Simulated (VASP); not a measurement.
# RuS with TPSS: from relaxation to properties

Wanted: the relaxed cell of RuS and its properties. The steps: rough relaxation of the start cell, full relaxation (TPSS), density, ELF and potential (TPSS), band structure (TPSS), total and projected DOS (TPSS), vibrations at Γ (TPSS), band structure (TPSS + SOC), band structure (r2SCAN) and band structure (TPSS), changed input. The cell is invented: it takes the structure of COD entry 9008781, ZrS (space group 225 there), with some of its atoms replaced by other elements, volume scaled by an estimate. It may not be a known or stable phase.

Program: VASP 6.6.1. Level of theory: TPSS, no spin polarisation; plane waves and PAW (Ru_pv, S), in the first sound run; inputs show where later runs differ. Results are calculated unless marked as measured.

**1. The starting structure**

Before any relaxation, the start is as follows. It takes space group Fm-3m (No. 225, cubic). The conventional cell has a = 4.988 Å, b = 4.988 Å, c = 4.988 Å, α = 90.00°, β = 90.00°, γ = 90.00°. Nearest to Ru lie 6 S at 2.49 Å. Nearest to S lie 6 Ru at 2.49 Å. It derives from ZrS. it takes the structure of COD entry 9008781, ZrS (space group 225 there), with some of its atoms replaced by other elements, volume scaled by an estimate. Farther neighbours and most contacts between anions are not listed.

Coordinates:

```cif
data_structure
_symmetry_space_group_name_H-M 'Fm-3m'
_symmetry_Int_Tables_number 225
_cell_length_a 4.9880
_cell_length_b 4.9880
_cell_length_c 4.9880
_cell_angle_alpha 90.000
_cell_angle_beta 90.000
_cell_angle_gamma 90.000
_cell_volume 124.10
loop_
_atom_site_label
_atom_site_type_symbol
_atom_site_symmetry_multiplicity
_atom_site_Wyckoff_symbol
_atom_site_fract_x
_atom_site_fract_y
_atom_site_fract_z
_atom_site_occupancy
Ru1 Ru 4 a 0.00000 0.00000 0.00000 1
S1 S 4 b 0.50000 0.00000 0.00000 1
```

**2. Rough relaxation of the start cell**

The start is only an estimate, so a cheap relaxation brings it near a minimum before any careful run. TPSS is an older meta-GGA.

INCAR reads:

```
SYSTEM = RuS
PREC = Normal
ENCUT = 400
EDIFF = 1E-05
NELM = 60
ISMEAR = -1
SIGMA = 0.05
LREAL = .FALSE.
ALGO = Normal
METAGGA = TPSS
LASPH = .TRUE.
NBANDS = 16
LORBIT = 11
LWAVE = .FALSE.
LCHARG = .FALSE.
IBRION = 2
NSW = 40
ISIF = 3
EDIFFG = -0.04
```

POSCAR reads:

```
RuS
1.0
    0.0000000000      2.4940180000      2.4940180000
    2.4940180000      0.0000000000      2.4940180000
    2.4940180000      2.4940180000      0.0000000000
Ru S
1 1
Direct
    0.0000000000      0.0000000000      0.0000000000
    0.5000000000      0.5000000000      0.5000000000
```

KPOINTS reads:

```
Automatic mesh
0
Gamma
6 6 6
0 0 0
```

PAW data sets: Ru_pv and S (PBE family, release 64).

Run with:

```sh
> mpirun -np 1 vasp_std
```

The program printed:

```text
[banner, memory and clock lines left out]
running    1 mpi-ranks, on    1 nodes
 distrk:  each k-point on    1 cores,    1 groups
 distr:  one band on    1 cores,    1 groups

 POSCAR found type information on POSCAR RuS
 POSCAR found :  2 types and       2 ions
|                                                                             |
|               ----> ADVICE to this user running VASP <----                  |
|                                                                             |
|     You enforced a specific xc type in the INCAR file but a different       |
|     [... a line on the potential file left out ...]
|     I HOPE YOU KNOW WHAT YOU ARE DOING!                                     |
|                                                                             |

 LDA part: xc-table for (None), standard interpolation
 POSCAR, INCAR and KPOINTS ok, starting setup
 FFT: planning ... GRIDC
 FFT: planning ... GRID_SOFT
 FFT: planning ... GRID
 WAVECAR not read
 entering main loop
       N       E                     dE             d eps       ncg     rms          rms(c)
DAV:   1     0.124549595880E+03    0.12455E+03   -0.99216E+03   520   0.101E+03
DAV:   2    -0.114088151436E+02   -0.13596E+03   -0.13257E+03   608   0.303E+02
DAV:   3    -0.144760033760E+02   -0.30672E+01   -0.30352E+01   648   0.472E+01
DAV:   4    -0.144928881576E+02   -0.16885E-01   -0.16875E-01   608   0.366E+00
DAV:   5    -0.144930487579E+02   -0.16060E-03   -0.16060E-03   632   0.342E-01    0.214E+01
DAV:   6    -0.265894874896E+02   -0.12096E+02   -0.25632E+01   528   0.469E+01    0.595E+00
DAV:   7    -0.262671400965E+02    0.32235E+00   -0.13623E+00   528   0.135E+01    0.266E+00
DAV:   8    -0.262614522838E+02    0.56878E-02   -0.60476E-02   688   0.201E+00    0.163E+00
DAV:   9    -0.262753084897E+02   -0.13856E-01   -0.63054E-02   544   0.218E+00    0.630E-01
DAV:  10    -0.262758485258E+02   -0.54004E-03   -0.17704E-03   680   0.336E-01    0.221E-01
DAV:  11    -0.262757185161E+02    0.13001E-03   -0.16108E-03   592   0.345E-01    0.100E-01
DAV:  12    -0.262757234091E+02   -0.48931E-05   -0.21657E-05   688   0.375E-02
   1 F= -.26275723E+02 E0= -.26257073E+02  d E =-.262757E+02
 curvature:   0.00 expect dE= 0.000E+00 dE for cont linesearch  0.000E+00
 trial: gam= 0.00000 g(F)=  0.117E-63 g(S)=  0.147E+00 ort = 0.000E+00 (trialstep = 0.100E+01)
 search vector abs. value=  0.147E+00
 bond charge predicted
       N       E                     dE             d eps       ncg     rms          rms(c)
DAV:   1    -0.291738783830E+02   -0.28982E+01   -0.54629E+01   560   0.814E+01    0.171E+01
DAV:   2    -0.266456957448E+02    0.25282E+01   -0.13190E+01   520   0.373E+01    0.454E+00
DAV:   3    -0.262659791175E+02    0.37972E+00   -0.86910E-01   576   0.931E+00    0.177E+00
DAV:   4    -0.262550476848E+02    0.10931E-01   -0.33810E-01   592   0.495E+00    0.144E+00
DAV:   5    -0.262589321082E+02   -0.38844E-02   -0.55449E-03   608   0.703E-01    0.969E-01
DAV:   6    -0.262619228401E+02   -0.29907E-02   -0.46622E-03   576   0.470E-01    0.253E-01
DAV:   7    -0.262618829491E+02    0.39891E-04   -0.21588E-04   688   0.109E-01    0.319E-02
DAV:   8    -0.262618773384E+02    0.56107E-05   -0.32417E-06   448   0.159E-02
   2 F= -.26261877E+02 E0= -.26246325E+02  d E =0.138461E-01
 trial-energy change:    0.013846  1 .order    0.023869   -0.147132    0.194869
 step:   0.4740(harm=  0.4302)  dis= 0.00000  next Energy=   -26.311665 (dE=-0.359E-01)
 bond charge predicted
       N       E                     dE             d eps       ncg     rms          rms(c)
DAV:   1    -0.271372955634E+02   -0.87541E+00   -0.15546E+01   544   0.454E+01    0.685E+00
DAV:   2    -0.264772381443E+02    0.66006E+00   -0.41075E+00   544   0.221E+01    0.293E+00
DAV:   3    -0.263114213505E+02    0.16582E+00   -0.32091E-01   528   0.578E+00    0.166E+00
DAV:   4    -0.263114792253E+02   -0.57875E-04   -0.10028E-01   624   0.259E+00    0.517E-01
DAV:   5    -0.263124944375E+02   -0.10152E-02   -0.14031E-03   608   0.316E-01    0.367E-01
DAV:   6    -0.263129136481E+02   -0.41921E-03   -0.88233E-04   584   0.207E-01    0.281E-02
DAV:   7    -0.263129294032E+02   -0.15755E-04   -0.35224E-05   704   0.472E-02    0.277E-02
DAV:   8    -0.263129321504E+02   -0.27473E-05   -0.11117E-06   384   0.862E-03
   3 F= -.26312932E+02 E0= -.26295638E+02  d E =-.372087E-01
 curvature:  -0.21 expect dE=-0.108E-05 dE for cont linesearch -0.108E-05
 trial: gam=-0.00582 g(F)=  0.466E-61 g(S)=  0.504E-05 ort = 0.861E-03 (trialstep = 0.895E+00)
 search vector abs. value=  0.273E-09
 reached required accuracy - stopping structural energy minimisation
```

The job ended after 83 s (1 MPI rank of AMD EPYC 7R43, shared host; peak memory 0.09 GiB).

The logs omit lines about the potential files and the build; timing stands in the text.

Parts of OUTCAR (step 2):

```text
ion  position               nearest neighbor table
   1  0.000  0.000  0.000-   2 2.49   2 2.49   2 2.49   2 2.49   2 2.49   2 2.49
   2  0.500  0.500  0.500-   1 2.49   1 2.49   1 2.49   1 2.49   1 2.49   1 2.49

  LATTYP: Found a face centered cubic cell.
 ALAT       =     4.9880360000

 Subroutine GETGRP returns: Found 48 space group operations
 (whereof 48 operations were pure point group operations)

The static configuration has the point symmetry O_h .

 Found     16 irreducible k-points:

   k-points           NKPTS =     16   k-points in BZ     NKDIM =     16   number of bands    NBANDS=     16

   dimension x,y,z NGX =    18 NGY =   18 NGZ =   18
   dimension x,y,z NGXF=    36 NGYF=   36 NGZF=   36

   ENCUT  =  400.0 eV  29.40 Ry    5.42 a.u.   5.75  5.75  5.75*2*pi/ulx,y,z

   NELECT =      20.0000    total number of electrons

 k-points in reciprocal lattice and weights: Automatic mesh
   0.00000000  0.00000000  0.00000000       0.005
   0.16666667  0.00000000  0.00000000       0.037
   0.33333333  0.00000000  0.00000000       0.037
   0.50000000  0.00000000  0.00000000       0.019
   0.16666667  0.16666667  0.00000000       0.028
   0.33333333  0.16666667  0.00000000       0.111
   0.50000000  0.16666667  0.00000000       0.111
  -0.33333333  0.16666667  0.00000000       0.111
  -0.16666667  0.16666667  0.00000000       0.056
[...]
-0.33333333  0.33333333  0.16666667       0.111
  -0.33333333  0.50000000  0.16666667       0.056

 average (electrostatic) potential at core
       1 -70.4055       2 -83.3397

 E-fermi :  10.2276

 k-point     1 :       0.0000    0.0000    0.0000
  band No.  band energies     occupation
    ...
      8       8.0748      2.00000
      9       8.0748      2.00000
     10       8.1102      2.00000
     11       8.1102      2.00000
     12       8.1102      2.00000
     13      14.5742      0.00000
     14      20.4297      0.00000
     15      22.0985      0.00000
     16      22.4234      0.00000

 k-point     2 :       0.1667    0.0000    0.0000
  band No.  band energies     occupation
    ...
      6       6.1151      2.00000
      7       6.1151      2.00000
      8       8.1347      2.00000
      9       8.1347      2.00000
     10       8.8582      2.00000
     11      10.5223      0.00550
     12      10.5223      0.00550
     13      15.9378      0.00000
     14      19.5273      0.00000
     15      21.5330      0.00000
    ...

 k-point     3 :       0.3333    0.0000    0.0000
  band No.  band energies     occupation
    ...
      6       4.8791      2.00000
      7       4.8791      2.00000
      8       8.9784      2.00000
      9       8.9784      2.00000
     10       9.6006      1.99999
     11      13.0235      0.00000
     12      13.0235      0.00000
     13      15.2176      0.00000
     14      18.9754      0.00000
     15      18.9754      0.00000
    ...

  Total       -0.0083466     -0.0083466     -0.0083466      0.0000000     -0.0000000     -0.0000000
  in kB       -0.4528053     -0.4528053     -0.4528053      0.0000000     -0.0000000     -0.0000000
  external PRESSURE =      -0.4528053 kB  Pullay stress =       0.0000000 kB

  energy-cutoff  :      400.00
  volume of cell :       29.53
      direct lattice vectors                 reciprocal lattice vectors
    -0.000000000  2.453353407  2.453353407    -0.203802680  0.203802680  0.203802680
     2.453353407 -0.000000000  2.453353407     0.203802680 -0.203802680  0.203802680
     2.453353407  2.453353407 -0.000000000     0.203802680  0.203802680 -0.203802680

 POSITION                                       TOTAL-FORCE (eV/Angst)
 -----------------------------------------------------------------------------------
      0.00000      0.00000     -0.00000        -0.000000     -0.000000     -0.000000
      2.45335      2.45335      2.45335         0.000000      0.000000      0.000000
 -----------------------------------------------------------------------------------
    total drift:                               -0.000000      0.000000      0.000000

  FREE ENERGIE OF THE ION-ELECTRON SYSTEM (eV)
  ---------------------------------------------------
  free  energy   TOTEN  =       -26.3129321504 eV

  energy  without entropy=      -26.2783440301  energy(sigma->0) =      -26.29563809

 reached required accuracy - stopping structural energy minimisation

 total charge
# of ion       s       p       d       tot
------------------------------------------
    1        0.250   6.156   6.131  12.538
    2        1.309   2.355   0.000   3.664
--------------------------------------------------
tot          1.559   8.511   6.131  16.201

[... 3 further parts left out ...]
```

CONTCAR:

```
RuS
   1.00000000000000
    -0.0000000000000000    2.4533534068080320    2.4533534068080320
     2.4533534068080320   -0.0000000000000000    2.4533534068080320
     2.4533534068080320    2.4533534068080320   -0.0000000000000000
  Ru              S
     1     1
Direct
     0.0000000000000000    0.0000000000000000    0.0000000000000000
     0.5000000000000000    0.5000000000000000    0.5000000000000000
```

This run has no spin polarisation, although Ru can carry a moment. The k-mesh is coarse for a metal. This relaxation is a rough one on cheap settings, only to bring the start near its minimum. The PAW data sets were made with PBE, which is usual practice but a small mismatch for other functionals. The run keeps the 48 symmetry operations of its start, so it cannot find a distortion of lower symmetry.

Relaxation path:

| step | energy less that of the first step (eV) | largest force (eV/Å) | pressure (GPa) | volume (Å³) |
| --- | --- | --- | --- | --- |
| 1 | 0.0000 | 0.0000 | -7.36 | 31.03 |
| 2 | 0.0138 | 0.0000 | 10.83 | 27.93 |
| 3 | -0.0372 | 0.0000 | -0.05 | 29.53 |

```csv
"conventional cell, symmetrised",before,after,change
a (Å),4.988,4.907,-1.6 %
b (Å),4.988,4.907,-1.6 %
c (Å),4.988,4.907,-1.6 %
volume (Å³/atom),15.51,14.77,-4.8 %
```

Final coordinates:

```cif
data_structure
_symmetry_space_group_name_H-M 'P 1'
_symmetry_Int_Tables_number 1
_cell_length_a 3.4696
_cell_length_b 3.4696
_cell_length_c 3.4696
_cell_angle_alpha 60.000
_cell_angle_beta 60.000
_cell_angle_gamma 60.000
_cell_volume 29.53
loop_
_atom_site_label
_atom_site_type_symbol
_atom_site_fract_x
_atom_site_fract_y
_atom_site_fract_z
_atom_site_occupancy
Ru1 Ru 0.00000 0.00000 0.00000 1
S2 S 0.50000 0.50000 0.50000 1
```

Numbers from this step:

```
electrons                       : 20
bands                           : 16
irreducible k-points            : 16
symmetry operations             : 48
free energy (TOTEN)             : -26.31 eV
energy at zero smearing         : -26.30 eV
Fermi energy                    : 10.23 eV
pressure                        : -0.04528 GPa
metallic                        : yes
SCF cycles over all ionic steps : 28
```

It ends with forces that vanish by symmetry and a pressure of -0.05 GPa.

(Continued in part 2 of 5.)

[Lines on the potential files, build, host, timing and source positions are cut from VASP's logs without a mark.]

[Logs are printed without paths, hosts, clocks, repeated set-up lines and the standing remarks that a program may print on its own settings, such as how far it seeks lower states.]

[Hosts, paths, dates, database ids (printed as entryN), source tags and the programs' standing remarks are cut or masked in the printed files.]

[A measured line is paired with the nearest computed mode of its activity, which favours agreement.]

[In band tables of VASP the shares of atoms and orbitals are scaled to a sum of 1 inside the atoms' spheres.]
